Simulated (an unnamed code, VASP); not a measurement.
## ZrS2: VASP beside the unnamed code

Aim: how closely do two programs agree when they are given the same cell, functional and k mesh? The cell is a member of a volume series, scaled by 0.96 from a relaxed one, so a pressure remains.

Method: plane waves, with VASP 6.6.1 beside it; single point at LDA, in the unnamed code.

**1. Starting point**

Symmetry: P-3m1, No. 164, trigonal system. Conventional cell: a = 3.548 Å, b = 3.548 Å, c = 5.562 Å, α = 90.00°, β = 90.00°, γ = 120.00°. Nearest to Zr lie 6 S at 2.50 Å. Nearest to S lie 3 Zr at 2.50 Å. Farther neighbours and most contacts between anions are not listed.

**2. The unnamed code: single point, LDA, volume scaled by 0.96**

The unnamed code runs on its default PAW (the set named soft_2) files.

With cell and atoms fixed, the geometry can't cause a difference; cores, projectors, grids and the points listed under the comparison can.

input.yaml reads:

```yaml
crystal:
  lattice:
    - [3.5479960781, 0.0, 0.0]
    - [-1.773998039, 3.0726547361, 0.0]
    - [0.0, 0.0, 5.5619056212]
  atoms:
    - { symbol: Zr, position: [0.0, 0.0, 0.0] }
    - { symbol: S, position: [0.66666667, 0.33333333, 0.7424126878] }
    - { symbol: S, position: [0.33333333, 0.66666667, 0.2575873122] }
hamiltonian:
  xc: lda
  pseudopotentials: { kind: paw }
kpoints:
  mp_grid: { grid: [7, 7, 4] }
scf:
  occupations: { method: gaussian, width: 0.05 }
  n_extra_bands: 4
output:
  forces: true
  stress: true
  eigenvalues: true
```

On the command line:

```sh
> dft run input.yaml --threads 2 --pin off --max-ram 4608MiB --backend cpu --events-out ev --progress --plain --runs-dir out
```

Numbers of over 12 decimals in the logs are rounded to 6 here.

The log of the run:

```text
scf.n_extra_bands = 4 over 12 filled bands (N_el = 24.0): the run solves 16 bands
Engine: dft, aarch64-unknown-linux-gnu
Pseudopotentials: kind: paw
Pseudopotential: Zr, paw, valence charge 12, recommended cutoff 420 eV (normal), Zr.paw
Pseudopotential: S, paw, valence charge 6, recommended cutoff 420 eV (normal), S.paw
Functional definition: SPW92
  exchange = slater_x
  correlation = pw_c
Crystal: 3 atoms, lattice volume = 60.635 Å³
Basis set: ecut = 420 eV, 1153 PW (Γ)
Bands: 16, of which v1, the nominal top of the filled ones, is band 12 counted from 1 (11 counted from 0)
Symmetry: 12 space group operations
Space group: P-3m1 (ITA 164), of the structure as read, at distance tolerance 3.9e-5 Å
k-points: 28 of 196
Non-local potential: Zr, projectors of the file, l = 0: 3, l = 1: 2, l = 2: 2, l = 3: 2
Non-local potential: S, projectors of the file, l = 0: 2, l = 1: 2, l = 2: 2
PAW form: soft (Blöchl's): semilocal exchange-correlation on the pseudo side does not see the compensation charge
PAW frozen core: Zr, regenerated for the run's functional, and the local potential with it (the file was generated under x = pbe(κ = 0.804, μ = 0.219515), c = pbe(β = 0.066725))
PAW frozen core: S, regenerated for the run's functional, and the local potential with it (the file was generated under x = pbe(κ = 0.804, μ = 0.219515), c = pbe(β = 0.066725))
PAW one-centre angular grid: Zr, 590 points (default); XC on 64 Gauss nodes
PAW one-centre angular grid: S, 110 points (default); XC on 64 Gauss nodes
Initial density: superposition of atomic densities (neutral atoms: chi_scale 0, normalization atom), corrected by the library's trained network
Initial wavefunctions: pseudopotential atomic-orbital guess
Functional: x = slater, c = lda
SCF iter   1: F=—  HF=-5821.241378 eV  |F-HF|=—  |Δ(HF+E_count)|=         —  Δρ=6.41e-3  dr2=3.26e-2  ethr=1.77e-3  ⟨swp⟩=5.4  Hψ=2502  notcnv=0
preconditioner: auto → Resta (q_TF=auto, 2.338 Å⁻¹)  ε∞=6.6  [insulator: Δε(μ)=0.402 eV  Ē_g=8.093 eV  σ=0.050 eV  W_gap=1.00  n_scr=22 (ndim 8)  ℏωp=19.1 eV  f_vac=0.006  D(μ)=0.00/eV (n_scr^D=0)  ε∞_Penn≈6.6]
SCF iter   2: F=—  HF=-5821.235409 eV  |F-HF|=—  |Δ(HF+E_count)|=   5.97e-3  Δρ=2.98e-3  dr2=2.72e-3  ethr=1.36e-4  ⟨swp⟩=2.0  Hψ=735  notcnv=0
SCF iter   3: F=—  HF=-5821.234920 eV  |F-HF|=—  |Δ(HF+E_count)|=   4.89e-4  Δρ=1.19e-3  dr2=5.47e-4  ethr=1.13e-5  ⟨swp⟩=1.0  Hψ=448  notcnv=0
SCF iter   4: F=—  HF=-5821.234848 eV  |F-HF|=—  |Δ(HF+E_count)|=   7.25e-5  Δρ=1.30e-4  dr2=1.85e-5  ethr=2.28e-6  ⟨swp⟩=1.7  Hψ=570  notcnv=0
SCF iter   5: F=—  HF=-5821.234848 eV  |F-HF|=—  |Δ(HF+E_count)|=   6.35e-7  Δρ=3.52e-5  dr2=8.65e-7  ethr=7.70e-8  ⟨swp⟩=2.4  Hψ=663  notcnv=0
SCF iter   6: F=-5821.234849 eV  HF=-5821.234849 eV  |F-HF|=3.50e-9  |Δ(HF+E_count)|=   3.36e-7  Δρ=5.03e-6  dr2=1.97e-8  ethr=4.17e-10  ⟨swp⟩=5.6  Hψ=1814  notcnv=0
SCF 1 converged in 6 iterations: F = -5821.234849 eV  dr2 = 1.97e-8
  greatest PAW one-centre occupation: 0.997 electrons in one spin orbital (limit 2), on the Zr atom at site 0 (counted from 0), in its partial waves of l = 0
SCF converged after 6 iterations
Free energy (F): -5821.234849 eV
Harris-Foulkes:  -5821.234849 eV  (|F-HF|=3.50e-9)
Internal energy: -5821.234849 eV  (E = F + TS)
E sigma→0 (E₀):  -5821.234849 eV
Fermi energy:    8.917242 eV
--- Per-component energies (eV) ---
  E_band       = -133.218641
  E_kinetic    = 553.161915
  E_local      = -1175.150705  (includes V_loc(G=0)·N_el)
  E_nonlocal   = 141.227813
  E_hartree    = 405.565599
  E_xc         = -355.819067
  E_vxc        = -369.689752  (∫ρ·V_xc dr)
  E_paw        = -3986.368736  (= ΣΔE_a)
  E_vpaw       = -93.900862  (= ΣTr[D̂ρ^β])
  E_aug_tail   = 0.000024  (compensation charges beyond the density's cutoff)
  E_ewald      = -1404.528488
  E_core_change = 0.676796  (= ΣΔE_core)
  E_smearing   = -0.000000  (= −TS)
  E_closure    = -0.000000  (closes the sum)
  Σ components = -5821.234849   (vs F -5821.234849, Δ=0.00e0)
--- Forces (eV/Å), atoms counted from 1 ---
  atom   1  Zr     0.00000000     0.00000000     0.00000000
  atom   2  S     -0.00000000    -0.00000000    -0.48781265
  atom   3  S      0.00000000     0.00000000     0.48781265
  max |Σ_I F_I| component: 1.85e-17 eV/Å
--- Stress (GPa, compression-positive) ---
        4.893752       0.000000      -0.000000
        0.000000       4.893752      -0.000000
       -0.000000      -0.000000       4.341947
  P = ⅓ Tr σ = 4.7098 GPa (47.098 kbar)
--- Band table (eV; the first three rows and the last of 28) ---
  k-point 0: bands = [... 8 lower, 5.4282, 8.4410, 8.4410, 8.6893, 9.9592, 9.9592, 10.6834, 13.4346]
  k-point 1: bands = [... 8 lower, 5.4629, 7.5299, 8.3096, 8.3096, 9.9243, 9.9243, 11.0806, 13.7663]
  k-point 2: bands = [... 8 lower, 5.4995, 6.1558, 8.1842, 8.1842, 9.8879, 9.8879, 11.2367, 14.1411]
  k-point 27: bands = [... 8 lower, 5.5762, 5.8926, 6.5761, 6.7450, 10.6417, 10.9836, 11.8958, 13.8803]
```

Elapsed: 1.7 s, on 2 threads of Arm Neoverse N1, shared host; peak memory 0.32 GiB; 2.9 s of CPU time.

Reading the cycles: dr2 is the Hartree energy of the density residual (eV), the measure of convergence; HF is the Harris–Foulkes estimate of the energy, which meets the free energy F at convergence.

The run ends at a pressure of 4.71 GPa, with forces up to 0.49 eV/Å.

**3. VASP: single point, LDA, volume scaled by 0.96**

The same cell, functional (in two slightly different forms), mesh and smearing now go to VASP, with its own data sets and cutoff.

Lines of VASP's logs that name or quote its potential files are left out.

INCAR reads:

```
SYSTEM = ZrS2
PREC = Accurate
ENCUT = 400
EDIFF = 1E-06
NELM = 100
ISMEAR = 0
SIGMA = 0.05
LREAL = .FALSE.
ALGO = Normal
GGA = CA
NBANDS = 18
LORBIT = 11
LWAVE = .FALSE.
LCHARG = .FALSE.
KPAR = 2
ISIF = 2
```

POSCAR reads:

```
ZrS2
1.0
    3.5479960781      0.0000000000      0.0000000000
   -1.7739980390      3.0726547361      0.0000000000
    0.0000000000      0.0000000000      5.5619056212
Zr S
1 2
Direct
    0.0000000000      0.0000000000      0.0000000000
    0.6666666700      0.3333333300      0.7424126878
    0.3333333300      0.6666666700      0.2575873122
```

KPOINTS reads:

```
Automatic mesh
0
Gamma
7 7 4
0 0 0
```

Potentials, in the order of the species: Zr_sv and S (LDA family, release 64).

On the command line:

```sh
> mpirun -np 2 vasp_std
```

The log of the run:

```text
[banner, memory and clock lines left out]
running    2 mpi-ranks, on    1 nodes
 distrk:  each k-point on    1 cores,    2 groups
 distr:  one band on    1 cores,    1 groups

 POSCAR found type information on POSCAR ZrS
 POSCAR found :  2 types and       3 ions
 LDA part: xc-table for (Slater(with rela. corr.)+CA(PZ))
 , standard interpolation
 POSCAR, INCAR and KPOINTS ok, starting setup
 FFT: planning ... GRIDC
 FFT: planning ... GRID_SOFT
 FFT: planning ... GRID
 WAVECAR not read
 entering main loop
       N       E                     dE             d eps       ncg     rms          rms(c)
DAV:   1     0.142274628397E+03    0.14227E+03   -0.10686E+04  1008   0.102E+03
DAV:   2    -0.174464077311E+02   -0.15972E+03   -0.15629E+03  1288   0.268E+02
DAV:   3    -0.249984379943E+02   -0.75520E+01   -0.75218E+01  1634   0.541E+01
DAV:   4    -0.251705933139E+02   -0.17216E+00   -0.17201E+00  1434   0.710E+00
DAV:   5    -0.251746809991E+02   -0.40877E-02   -0.40868E-02  1538   0.930E-01    0.193E+01
DAV:   6    -0.234500810191E+02    0.17246E+01   -0.55370E+00  1182   0.137E+01    0.916E+00
DAV:   7    -0.233570429107E+02    0.93038E-01   -0.60337E-01  1408   0.428E+00    0.395E+00
DAV:   8    -0.233553144971E+02    0.17284E-02   -0.76464E-02  1310   0.161E+00    0.878E-01
DAV:   9    -0.233533767707E+02    0.19377E-02   -0.96399E-03  1168   0.671E-01    0.409E-01
DAV:  10    -0.233534126735E+02   -0.35903E-04   -0.15647E-03  1340   0.280E-01    0.205E-01
DAV:  11    -0.233533877255E+02    0.24948E-04   -0.58973E-05  1366   0.624E-02    0.475E-02
DAV:  12    -0.233533881538E+02   -0.42830E-06   -0.16204E-05  1226   0.314E-02    0.154E-02
DAV:  13    -0.233533878557E+02    0.29807E-06   -0.20855E-06   882   0.895E-03
   1 F= -.23353388E+02 E0= -.23353388E+02  d E =-.514954E-12
```

OUTCAR, selected parts (step 3):

```text
ion  position               nearest neighbor table
   1  0.000  0.000  0.000-   2 2.50   3 2.50   3 2.50   2 2.50   2 2.50   3 2.50
   2  0.667  0.333  0.742-   1 2.50   1 2.50   1 2.50
   3  0.333  0.667  0.258-   1 2.50   1 2.50   1 2.50

  LATTYP: Found a hexagonal cell.
 ALAT       =     3.5479960781
 C/A-ratio  =     1.5676188752

 Subroutine GETGRP returns: Found 12 space group operations
 (whereof 12 operations were pure point group operations)

The static configuration has the point symmetry D_3d.

 Found     28 irreducible k-points:

   k-points           NKPTS =     28   k-points in BZ     NKDIM =     28   number of bands    NBANDS=     18

   dimension x,y,z NGX =    24 NGY =   24 NGZ =   36
   dimension x,y,z NGXF=    48 NGYF=   48 NGZF=   72

   ENCUT  =  400.0 eV  29.40 Ry    5.42 a.u.   5.79  5.79  9.07*2*pi/ulx,y,z

   NELECT =      24.0000    total number of electrons

 k-points in reciprocal lattice and weights: Automatic mesh
   0.00000000  0.00000000  0.00000000       0.005
   0.14285714 -0.00000000  0.00000000       0.031
   0.28571429 -0.00000000  0.00000000       0.031
   0.42857143  0.00000000  0.00000000       0.031
   0.14285714  0.14285714  0.00000000       0.031
   0.28571429  0.14285714  0.00000000       0.061
   0.42857143  0.14285714  0.00000000       0.031
   0.28571429  0.28571429  0.00000000       0.031
   0.00000000  0.00000000  0.25000000       0.010
[...]
0.42857143  0.14285714  0.50000000       0.031
   0.28571429  0.28571429  0.50000000       0.031

 average (electrostatic) potential at core
       1 -77.4331       2 -85.2528       3 -85.2528

 E-fermi :   6.2667

 k-point     1 :       0.0000    0.0000    0.0000
  band No.  band energies     occupation
    ...
      8       2.7764      2.00000
      9       2.7764      2.00000
     10       5.7898      2.00000
     11       5.7898      2.00000
     12       6.0347      2.00000
     13       7.3066      0.00000
     14       7.3066      0.00000
     15       8.0283      0.00000
     16      10.7924      0.00000
     17      10.7924      0.00000
    ...

 k-point     2 :       0.1429   -0.0000    0.0000
  band No.  band energies     occupation
    ...
      8       2.5977      2.00000
      9       2.9185      2.00000
     10       4.4532      2.00000
     11       5.1910      2.00000
     12       5.8841      2.00000
     13       7.3527      0.00000
     14       7.9712      0.00000
     15       8.3014      0.00000
     16      10.5067      0.00000
     17      10.8234      0.00000
    ...

 k-point     3 :       0.2857   -0.0000    0.0000
  band No.  band energies     occupation
    ...
      8       2.2946      2.00000
      9       2.8436      2.00000
     10       3.1419      2.00000
     11       4.5825      2.00000
     12       4.9369      2.00000
     13       6.9915      0.00000
     14       8.7153      0.00000
     15       9.0116      0.00000
     16      11.3345      0.00000
     17      11.3994      0.00000
    ...

  Total        1.8705420      1.8705420      1.6649650      0.0000000      0.0000000      0.0000000
  in kB       49.4262354     49.4262354     43.9941741      0.0000000      0.0000000      0.0000000
  external PRESSURE =      47.6155483 kB  Pullay stress =       0.0000000 kB

  energy-cutoff  :      400.00
  volume of cell :       60.63
      direct lattice vectors                 reciprocal lattice vectors
     3.547996078  0.000000000  0.000000000     0.281849241  0.162725735  0.000000000
    -1.773998039  3.072654736  0.000000000     0.000000000  0.325451470  0.000000000
     0.000000000  0.000000000  5.561905621     0.000000000  0.000000000  0.179794493

 POSITION                                       TOTAL-FORCE (eV/Angst)
 -----------------------------------------------------------------------------------
      0.00000      0.00000      0.00000        -0.000000      0.000000      0.000000
      1.77400      1.02422      4.12923         0.000000     -0.000000     -0.510166
     -0.00000      2.04844      1.43268        -0.000000      0.000000      0.510166
 -----------------------------------------------------------------------------------
    total drift:                                0.000000      0.000000     -0.000000

  FREE ENERGIE OF THE ION-ELECTRON SYSTEM (eV)
  ---------------------------------------------------
  free  energy   TOTEN  =       -23.3533878557 eV

  energy  without entropy=      -23.3533878557  energy(sigma->0) =      -23.35338786

 total charge
# of ion       s       p       d       tot
------------------------------------------
    1        2.187   6.041   1.580   9.807
    2        1.347   2.423   0.000   3.769
    3        1.347   2.423   0.000   3.769
--------------------------------------------------
tot          4.880  10.886   1.580  17.346

[... 3 further parts left out ...]
```

The scan keeps the cell's shape and the fractional positions fixed.

**4. Differences**

Known differences besides the potentials themselves: the two LDA forms differ slightly; the cutoff is 420 eV in the unnamed code and 400 eV in VASP; VASP's log shows a relativistic correction to its local exchange, the unnamed code's none. Total energies have different zeros and are not compared.

Compared:

```
              quantity  unnamed  VASP  difference
        pressure (GPa)    4.71   4.76       -0.05
gap on the k mesh (eV)   0.465  0.463      +0.002
```

Forces (eV/Å; atoms numbered as in POSCAR):

```
atom       unnamed x, y, z          VASP x, y, z
 Zr1   0.000, 0.000, 0.000   0.000, 0.000, 0.000
  S2  0.000, 0.000, -0.488  0.000, 0.000, -0.510
  S3   0.000, 0.000, 0.488   0.000, 0.000, 0.510
```

The forces differ by 11 meV/Å r.m.s., which is 4.4 % of the r.m.s. force of 0.24 eV/Å (both taken over all components). A gap on the mesh is an upper bound, since the band edges may lie between its points. The unnamed code's pressure holds a Pulay correction of 0.02 GPa; VASP's holds none.

**5. VASP: single point, LDA, volume scaled by 0.98**

A single point gives forces, pressure and levels at one fixed geometry, so differences don't come from the geometry; what else differs is listed under the comparison. The cell compared in this pair holds 61.90 Å³, against 60.63 Å³ for the pair before.

INCAR is that of step 3.

POSCAR reads:

```
ZrS2
1.0
    3.5724657898      0.0000000000      0.0000000000
   -1.7862328949      3.0938461280      0.0000000000
    0.0000000000      0.0000000000      5.6002648032
Zr S
1 2
Direct
    0.0000000000      0.0000000000      0.0000000000
    0.6666666700      0.3333333300      0.7424126878
    0.3333333300      0.6666666700      0.2575873122
```

KPOINTS is that of step 3.

On the command line:

```sh
> mpirun -np 2 vasp_std
```

The log of the run:

```text
[... set-up lines as in an earlier step ...]
 entering main loop
       N       E                     dE             d eps       ncg     rms          rms(c)
DAV:   1     0.135882048197E+03    0.13588E+03   -0.10586E+04  1016   0.102E+03
DAV:   2    -0.180624700965E+02   -0.15394E+03   -0.15088E+03  1316   0.262E+02
DAV:   3    -0.251050386512E+02   -0.70426E+01   -0.70128E+01  1606   0.522E+01
DAV:   4    -0.252571314518E+02   -0.15209E+00   -0.15198E+00  1426   0.701E+00
[...]
DAV:  11    -0.233818402001E+02    0.40137E-04   -0.90105E-05  1292   0.762E-02    0.522E-02
DAV:  12    -0.233818407502E+02   -0.55009E-06   -0.20859E-05  1226   0.318E-02    0.193E-02
DAV:  13    -0.233818400969E+02    0.65330E-06   -0.35680E-06   988   0.109E-02
   1 F= -.23381840E+02 E0= -.23381840E+02  d E =-.535872E-12
```

Hardware: 2 MPI ranks of Intel Xeon Platinum 8488C (Sapphire Rapids), shared host.

OUTCAR, selected parts (step 5):

```text
  Total        0.9072709      0.9072709      0.8028162      0.0000000      0.0000000     -0.0000000
  in kB       23.4840064     23.4840064     20.7802783      0.0000000      0.0000000     -0.0000000
  external PRESSURE =      22.5827637 kB  Pullay stress =       0.0000000 kB

 POSITION                                       TOTAL-FORCE (eV/Angst)
 -----------------------------------------------------------------------------------
      0.00000      0.00000      0.00000         0.000000      0.000000      0.000000
      1.78623      1.03128      4.15771        -0.000000     -0.000000     -0.243019
     -0.00000      2.06256      1.44256         0.000000      0.000000      0.243019
 -----------------------------------------------------------------------------------
    total drift:                                0.000000      0.000000      0.000000

  FREE ENERGIE OF THE ION-ELECTRON SYSTEM (eV)
  ---------------------------------------------------
  free  energy   TOTEN  =       -23.3818400969 eV

  energy  without entropy=      -23.3818400969  energy(sigma->0) =      -23.38184010

[... 1 part as in an earlier step ...]

[... 2 further parts left out ...]
[key lines of the parts left out:]
E-fermi :   6.0559
```

The run ends at a pressure of 2.26 GPa, with forces up to 0.24 eV/Å.

**6. The unnamed code: single point, LDA, volume scaled by 0.98**

The same cell, functional (in two slightly different forms), mesh and smearing now go to the unnamed code, which takes its cutoff from its data sets.

The cell is a member of a volume series, scaled by 0.98 from a relaxed one, so a pressure remains.

input.yaml, the sections that differ from step 2:

```yaml
crystal:
  lattice:
    - [3.5724657898, 0.0, 0.0]
    - [-1.7862328949, 3.093846128, 0.0]
    - [0.0, 0.0, 5.6002648032]
  atoms:
    - { symbol: Zr, position: [0.0, 0.0, 0.0] }
    - { symbol: S, position: [0.66666667, 0.33333333, 0.7424126878] }
    - { symbol: S, position: [0.33333333, 0.66666667, 0.2575873122] }
output:
  forces: true
  stress: true
  eigenvalues: true
  write_density: true
  write_potential: true
  elf: true
  volumetric_format: npy
# hamiltonian, kpoints, scf: as in step 2
```

On the command line:

```sh
> dft run input.yaml --threads 2 --pin off --max-ram 4608MiB --backend cpu --events-out ev --progress --plain --runs-dir out
```

The log of the run:

```text
[...]
Crystal: 3 atoms, lattice volume = 61.898 Å³
Basis set: ecut = 420 eV, 1201 PW (Γ)
Bands: 16, of which v1, the nominal top of the filled ones, is band 12 counted from 1 (11 counted from 0)
Symmetry: 12 space group operations
[...]
k-points: 28 of 196
[...]
P = ⅓ Tr σ = 2.2105 GPa (22.105 kbar)
--- Band table (eV; the first three rows and the last of 28) ---
  k-point 0: bands = [... 8 lower, 5.2109, 8.1439, 8.1439, 8.3973, 9.6683, 9.6683, 10.3740, 13.0727]
  k-point 1: bands = [... 8 lower, 5.2449, 7.2681, 8.0173, 8.0173, 9.6354, 9.6354, 10.7410, 13.3880]
  k-point 2: bands = [... 8 lower, 5.2809, 5.9307, 7.8963, 7.8963, 9.6012, 9.6012, 10.8842, 13.7416]
  k-point 27: bands = [... 8 lower, 5.3309, 5.6568, 6.3229, 6.4869, 10.3357, 10.6724, 11.5412, 13.5197]
[key lines of the parts left out:]
SCF converged after 6 iterations
Free energy (F): -5821.261960 eV
Fermi energy:    8.638355 eV
```

The job ended after 2.3 s (2 threads; peak memory 0.33 GiB).

The run ends at a pressure of 2.21 GPa, with forces up to 0.22 eV/Å.

(Part 1 of 2 ends here.)

[Lines on the potential files, build, host, timing and source positions are cut from VASP's logs without a mark.]

[Logs are printed without paths, hosts, clocks, repeated set-up lines and the standing remarks that a program may print on its own settings, such as how far it seeks lower states.]

[Hosts, paths, dates, database ids (printed as entryN), source tags and the programs' standing remarks are cut or masked in the printed files.]
